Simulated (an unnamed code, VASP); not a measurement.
Two plane-wave programs on RbNa3

The input INCAR:

```
ALGO = Normal
EDIFF = 1E-6
ENCUT = 520
GGA = PS
ISIF = 2
ISMEAR = 0
LASPH = True
LCHARG = False
LREAL = False
LWAVE = False
NBANDS = 23
NELM = 100
PREC = Accurate
SIGMA = 0.1
```

File KPOINTS:

```
k-points
0
Gamma
  10 10 10
```

The input POSCAR:

```
RbNa3
1.0
   -2.9931962147      2.9931962147      5.2762262354
    2.9931962147     -2.9931962147      5.2762262354
    2.9931962147      2.9931962147     -5.2762262354
Rb Na
1 3
Direct
    0.0000000000      0.0000000000      0.0000000000
    0.7500000000      0.2500000000      0.5000000000
    0.2500000000      0.7500000000      0.5000000000
    0.5000000000      0.5000000000      0.0000000000
```

Input for the unnamed code:

```yaml
crystal:
  lattice:
    - [-2.9931962147, 2.9931962147, 5.2762262354]
    - [2.9931962147, -2.9931962147, 5.2762262354]
    - [2.9931962147, 2.9931962147, -5.2762262354]
  atoms:
    - { symbol: Rb, position: [0.0, 0.0, 0.0] }
    - { symbol: Na, position: [0.75, 0.25, 0.5] }
    - { symbol: Na, position: [0.25, 0.75, 0.5] }
    - { symbol: Na, position: [0.5, 0.5, 0.0] }
basis:
  ecutwfc: 420
kpoints:
  mp_grid: { grid: [10, 10, 10] }
hamiltonian:
  xc: pbesol
scf:
  occupations: { method: gaussian, width: 0.1 }
output:
  forces: true
  stress: true
  eigenvalues: true
```

Alike in both runs: task single point; functional PBEsol; k mesh 10 × 10 × 10; occupations gaussian, width 0.1 eV; no spin polarisation.

```csv
,VASP,unnamed code
version,VASP 6.6.1,unnamed code
potentials or method,"VASP PAW PBE potentials, release 64 (Rb_sv, Na_pv), cutoff 520 eV","scalar-relativistic, plane waves, PAW"
valence electrons in the cell,30,36
```

|  | VASP | unnamed code | unnamed code less VASP |
| --- | --- | --- | --- |
| gap on the k mesh at the Fermi level (eV) | none | none | - |
| pressure (GPa) | 0.0 | 0.0 | 0.00 |

VASP's potentials were made for PBE, not for PBEsol. A gap of «none» marks a metal or a gap that the smearing closes. VASP's potentials hold 30 valence electrons a cell and the unnamed code's 36, so a difference there can come from the potentials and not from the codes.

Run times:

|  | unnamed code | VASP |
| --- | --- | --- |
| wall time | 36 s | not given |
| run on | 1 thread | 1 core |
| processor | not recorded | AMD EPYC 7R13 (Zen 3) |
| launch command | `dft run input.yaml --threads 1 --pin off --max-ram 1331MiB --backend cpu --events-out ev --progress --plain --runs-dir out` | `mpirun -np 1 vasp_std > vasp.out` |

Each time is that of a single run on a host shared with other jobs, which can slow it. A run may also have computed things that aren't shown. The unnamed code was a development build. These times show the scale of the cost.
